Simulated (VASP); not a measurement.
# SmAsRuO (P4/nmm) in VASP: single point with PBEsol

Aim: the single point of SmAsRuO with PBEsol.

All numbers are computed with VASP 6.6.1; they aren't measurements. Logs are shortened: lines on timing, memory, paths and dates and some standing lists are left out, and cuts for length are marked.

## Step 1: The cell of the first run

Symmetry: P4/nmm, No. 129, tetragonal system. The conventional cell has a = 4.027 Å, b = 4.027 Å, c = 8.268 Å, α = 90.00°, β = 90.00°, γ = 90.00°. Sm (site symmetry 4mm) has 4 O at 2.29 Å within 3.0 Å. Within 3.5 Å of As (site symmetry 4mm) lie 4 Ru at 2.41 Å and 4 Sm at 3.32 Å and 4 O at 3.46 Å. Ru (site symmetry -4m2) has 4 As at 2.41 Å and 4 Ru at 2.85 Å within 3.2 Å. Within 3.0 Å of O (site symmetry -4m2) lie 4 Sm at 2.29 Å and 4 O at 2.85 Å.

## Step 2: Single point, PBEsol, collinear spin, antiferromagnetic start

The input, INCAR:

```
PREC = Accurate
ENCUT = 520
EDIFF = 1E-7
ISMEAR = 0
SIGMA = 0.1
LREAL = F
LASPH = T
NELM = 150
ALGO = Normal
ISIF = 2
LWAVE = F
LCHARG = F
ISPIN = 2
MAGMOM = 5 -5 0 0 0 0 0 0
LORBIT = 11
LMAXMIX = 6
GGA = PS
NBANDS = 55
KPAR = 4
```

The input, KPOINTS:

```
Automatic mesh
0
Gamma
  8 8 4
```

The input, POSCAR:

```
SmAsRuO
1.0
    4.0271697341      0.0000000000      0.0000000000
    0.0000000000      4.0271697341      0.0000000000
    0.0000000000      0.0000000000      8.2680993960
Sm As Ru O
2 2 2 2
Direct
    0.0000000000      0.5000000000      0.6328398918
    0.5000000000      0.0000000000      0.3671599362
    0.0000000000      0.5000000000      0.1602137986
    0.5000000000      0.0000000000      0.8397897773
    0.0000000000      0.0000000000      0.0000012742
    0.5000000000      0.5000000000      0.0000012742
    0.0000000000      0.0000000000      0.4999970238
    0.5000000000      0.5000000000      0.4999970238
```

Potentials or basis: VASP PAW PBE potentials, release 64 (Sm, As, Ru_pv, O).

The run is started by

```console
cat potpaw_PBE.64/Sm/POTCAR potpaw_PBE.64/As/POTCAR potpaw_PBE.64/Ru_pv/POTCAR potpaw_PBE.64/O/POTCAR > POTCAR
mpirun -np 4 vasp_std > vasp.out
```

OUTCAR:

```text
PREC = Accurate
   ENCUT = 520
   EDIFF = 1E-7
   ISMEAR = 0
   LREAL = F
   LASPH = T
   NELM = 150
   ISIF = 2
   ISPIN = 2
   LORBIT = 11
   GGA = PS

 ion  position               nearest neighbor table
   1  0.000  0.500  0.633-   7 2.29   8 2.29   7 2.29   8 2.29
   2  0.500  0.000  0.367-   7 2.29   8 2.29   8 2.29   7 2.29
   3  0.000  0.500  0.160-   5 2.41   6 2.41   5 2.41   6 2.41
   4  0.500  0.000  0.840-   5 2.41   6 2.41   6 2.41   5 2.41
   5  0.000  0.000  0.000-   4 2.41   4 2.41   3 2.41   3 2.41   6 2.85   6 2.85   6 2.85   6 2.85

   6  0.500  0.500  0.000-   4 2.41   4 2.41   3 2.41   3 2.41   5 2.85   5 2.85   5 2.85   5 2.85

   7  0.000  0.000  0.500-   2 2.29   2 2.29   1 2.29   1 2.29
   8  0.500  0.500  0.500-   2 2.29   2 2.29   1 2.29   1 2.29

  LATTYP: Found a simple tetragonal cell.
 ALAT       =     4.0271697341
 C/A-ratio  =     2.0530794434

  Lattice vectors:

 A1 = (   4.0271697341,   0.0000000000,   0.0000000000)
 A2 = (   0.0000000000,   4.0271697341,   0.0000000000)
 A3 = (   0.0000000000,   0.0000000000,   8.2680993960)

Analysis of symmetry for initial positions (statically):
=====================================================================
 Subroutine PRICEL returns:
 Original cell was already a primitive cell.

 Routine SETGRP: Setting up the symmetry group for a
 simple tetragonal supercell.

 Subroutine GETGRP returns: Found 16 space group operations
 (whereof  8 operations were pure point group operations)
 out of a pool of 16 trial point group operations.

The static configuration has the point symmetry D_2d.
 The point group associated with its full space group is D_4h.

Analysis of symmetry for dynamics (positions and initial velocities):
=====================================================================
 Subroutine PRICEL returns:
 Original cell was already a primitive cell.

 Routine SETGRP: Setting up the symmetry group for a
 simple tetragonal supercell.

 Subroutine GETGRP returns: Found 16 space group operations
 (whereof  8 operations were pure point group operations)
 out of a pool of 16 trial point group operations.

The dynamic configuration has the point symmetry D_2d.
 The point group associated with its full space group is D_4h.

Analysis of structural, dynamic, and magnetic symmetry:
=====================================================================
 Subroutine PRICEL returns:
 Original cell was already a primitive cell.
[... 168 lines left out ...]
  free energy    TOTEN  =       -73.88867228 eV

  energy without entropy =      -73.76242905  energy(sigma->0) =      -73.82555067

 E-fermi :   5.8125     XC(G=0): -11.5902

 val. band max:        5.8123998502   @ k =   0.5000   0.5000   0.0000
 cond. band min:       5.8131062971   @ k =   0.0000   0.0000   0.5000
 fundamental gap:      0.0007064469
 Fermi energy:         5.8125197651

 spin component 1

 k-point     1 :       0.0000    0.0000    0.0000
  band No.  band energies     occupation
      1     -36.5710      1.00000
      2     -36.5710      1.00000
      3     -36.2894      1.00000
      4     -36.2739      1.00000
      5     -36.2739      1.00000
      6     -36.2088      1.00000
[... 1333 lines left out ...]
     52       9.5032      0.00000
     53       9.5231      0.00000

 [... further k-points ...]

 spin component 2

 k-point     1 :       0.0000    0.0000    0.0000
  band No.  band energies     occupation
      1     -36.5710      1.00000
      2     -36.5710      1.00000
      3     -36.2894      1.00000
      4     -36.2739      1.00000
      5     -36.2739      1.00000
      6     -36.2088      1.00000
[... 1333 lines left out ...]
     52       9.5053      0.00000
     53       9.5253      0.00000

 [... further k-points ...]

 [bands above 53 left out]

------------------------ aborting loop because EDIFF is reached ----------------------------------------

  FORCE on cell =-STRESS in cart. coord.  units (eV):
  Direction    XX          YY          ZZ          XY          YZ          ZX
  --------------------------------------------------------------------------------------
  -------------------------------------------------------------------------------------
  Total        0.3242905      0.3242905      0.1856134      0.0000000      0.0000000      0.0000000
  in kB        3.8747108      3.8747108      2.2177586      0.0000000      0.0000000      0.0000000
  external PRESSURE =       3.3223934 kB  Pullay stress =       0.0000000 kB

 VOLUME and BASIS-vectors are now :
 -----------------------------------------------------------------------------
  energy-cutoff  :      520.00
  volume of cell :      134.09
      direct lattice vectors                 reciprocal lattice vectors
     4.027169734  0.000000000  0.000000000     0.248313348  0.000000000  0.000000000
     0.000000000  4.027169734  0.000000000     0.000000000  0.248313348  0.000000000
     0.000000000  0.000000000  8.268099396     0.000000000  0.000000000  0.120946780

 POSITION                                       TOTAL-FORCE (eV/Angst)
 -----------------------------------------------------------------------------------
      0.00000      2.01358      5.23238         0.000000      0.000000      0.046269
      2.01358      0.00000      3.03571        -0.000000      0.000000     -0.046269
      0.00000      2.01358      1.32466        -0.000000      0.000000      0.041405
      2.01358      0.00000      6.94347        -0.000000      0.000000     -0.041405
      0.00000      0.00000      0.00001        -0.000000     -0.000000      0.000000
      2.01358      2.01358      0.00001         0.000000      0.000000      0.000000
      0.00000      0.00000      4.13403        -0.000000     -0.000000      0.000000
      2.01358      2.01358      4.13403        -0.000000      0.000000      0.000000
 -----------------------------------------------------------------------------------
    total drift:                                0.000000      0.000000      0.038102

  FREE ENERGIE OF THE ION-ELECTRON SYSTEM (eV)
  ---------------------------------------------------
  free  energy   TOTEN  =       -73.8886722825 eV

  energy  without entropy=      -73.7624290539  energy(sigma->0) =      -73.82555067

 total charge

# of ion       s       p       d       f       tot
--------------------------------------------------
    1        2.024   5.655   0.535   5.324  13.539
    2        2.024   5.655   0.535   5.324  13.539
    3        1.220   1.554   0.099   0.000   2.872
    4        1.220   1.554   0.099   0.000   2.872
    5        0.330   6.253   6.195   0.000  12.777
    6        0.330   6.253   6.195   0.000  12.777
    7        1.563   3.448   0.000   0.000   5.011
    8        1.563   3.448   0.000   0.000   5.011
--------------------------------------------------
tot         10.276  33.818  13.658  10.649  68.400

 magnetization (x)

# of ion       s       p       d       f       tot
--------------------------------------------------
    1       -0.013  -0.080   0.053   5.154   5.114
    2        0.013   0.080  -0.053  -5.154  -5.114
    3        0.003   0.012  -0.001   0.000   0.013
    4       -0.003  -0.012   0.001   0.000  -0.013
    5        0.000   0.000   0.000   0.000   0.000
    6        0.000   0.000   0.000   0.000   0.000
    7        0.000   0.000   0.000   0.000   0.000
    8        0.000   0.000   0.000   0.000   0.000
--------------------------------------------------
tot          0.000   0.000   0.000   0.000   0.000
```

OSZICAR:

```text
N       E                     dE             d eps       ncg     rms          rms(c)
DAV:   1     0.818295437537E+03    0.81830E+03   -0.34620E+04 15468   0.592E+03
DAV:   2     0.102623884042E+03   -0.71567E+03   -0.65927E+03 16635   0.839E+02
DAV:   3    -0.581691406174E+02   -0.16079E+03   -0.15015E+03 16887   0.271E+02
DAV:   4    -0.747462967115E+02   -0.16577E+02   -0.16069E+02 17601   0.770E+01
[... 12 lines left out ...]
DAV:  79    -0.738886690039E+02   -0.74660E-05   -0.17506E-05 18721   0.686E-02    0.787E-02
DAV:  80    -0.738886712116E+02   -0.22077E-05   -0.16369E-05 16199   0.686E-02    0.600E-02
DAV:  81    -0.738886715259E+02   -0.31433E-06   -0.86093E-06 15425   0.435E-02    0.404E-02
DAV:  82    -0.738886723198E+02   -0.79394E-06   -0.45765E-06 18554   0.131E-02    0.247E-02
DAV:  83    -0.738886722825E+02    0.37367E-07   -0.43012E-07  9344   0.809E-03
   1 F= -.73888672E+02 E0= -.73825551E+02  d E =-.126243E+00  mag=    -0.0000
```

It took 22 min on 4 MPI ranks of AMD EPYC 7R43 (Zen 3), shared host; peak memory 0.68 GiB.

Results:

* Free energy: -73.8887 eV
* Pressure: 0.3 GPa
* Largest force: 0.046 eV/Å
* Band gap on the k mesh: zero (filled and empty bands overlap)
* Net moment: 0.00 μB per cell
* Site moments: Sm +5.11, -5.11; As +0.01, -0.01; Ru +0.00; O +0.00 μB
* Valence electrons inside the program's atomic spheres: Sm 13.54; As 2.87; Ru 12.78; O 5.01

Forces in eV/Å, atoms in the order of the input:
```
Sm   0.000  0.000  0.046
Sm   0.000  0.000 -0.046
As   0.000  0.000  0.041
As   0.000  0.000 -0.041
Ru   0.000  0.000  0.000
Ru   0.000  0.000  0.000
O    0.000  0.000  0.000
O    0.000  0.000  0.000
```

Stress tensor (GPa, compression positive):
```
0.39 0.00 0.00
0.00 0.39 0.00
0.00 0.00 0.22
```

Caveat: the magnetic or orbital state may not be the lowest; the PAW data sets were made with another functional, which shifts forces and pressure a little; spin-orbit coupling is left out, which moves the levels of the heavy elements; semilocal functionals describe open f shells poorly, which spoils levels, moments and volumes. The state reached can hang on the start; a lower one may exist.
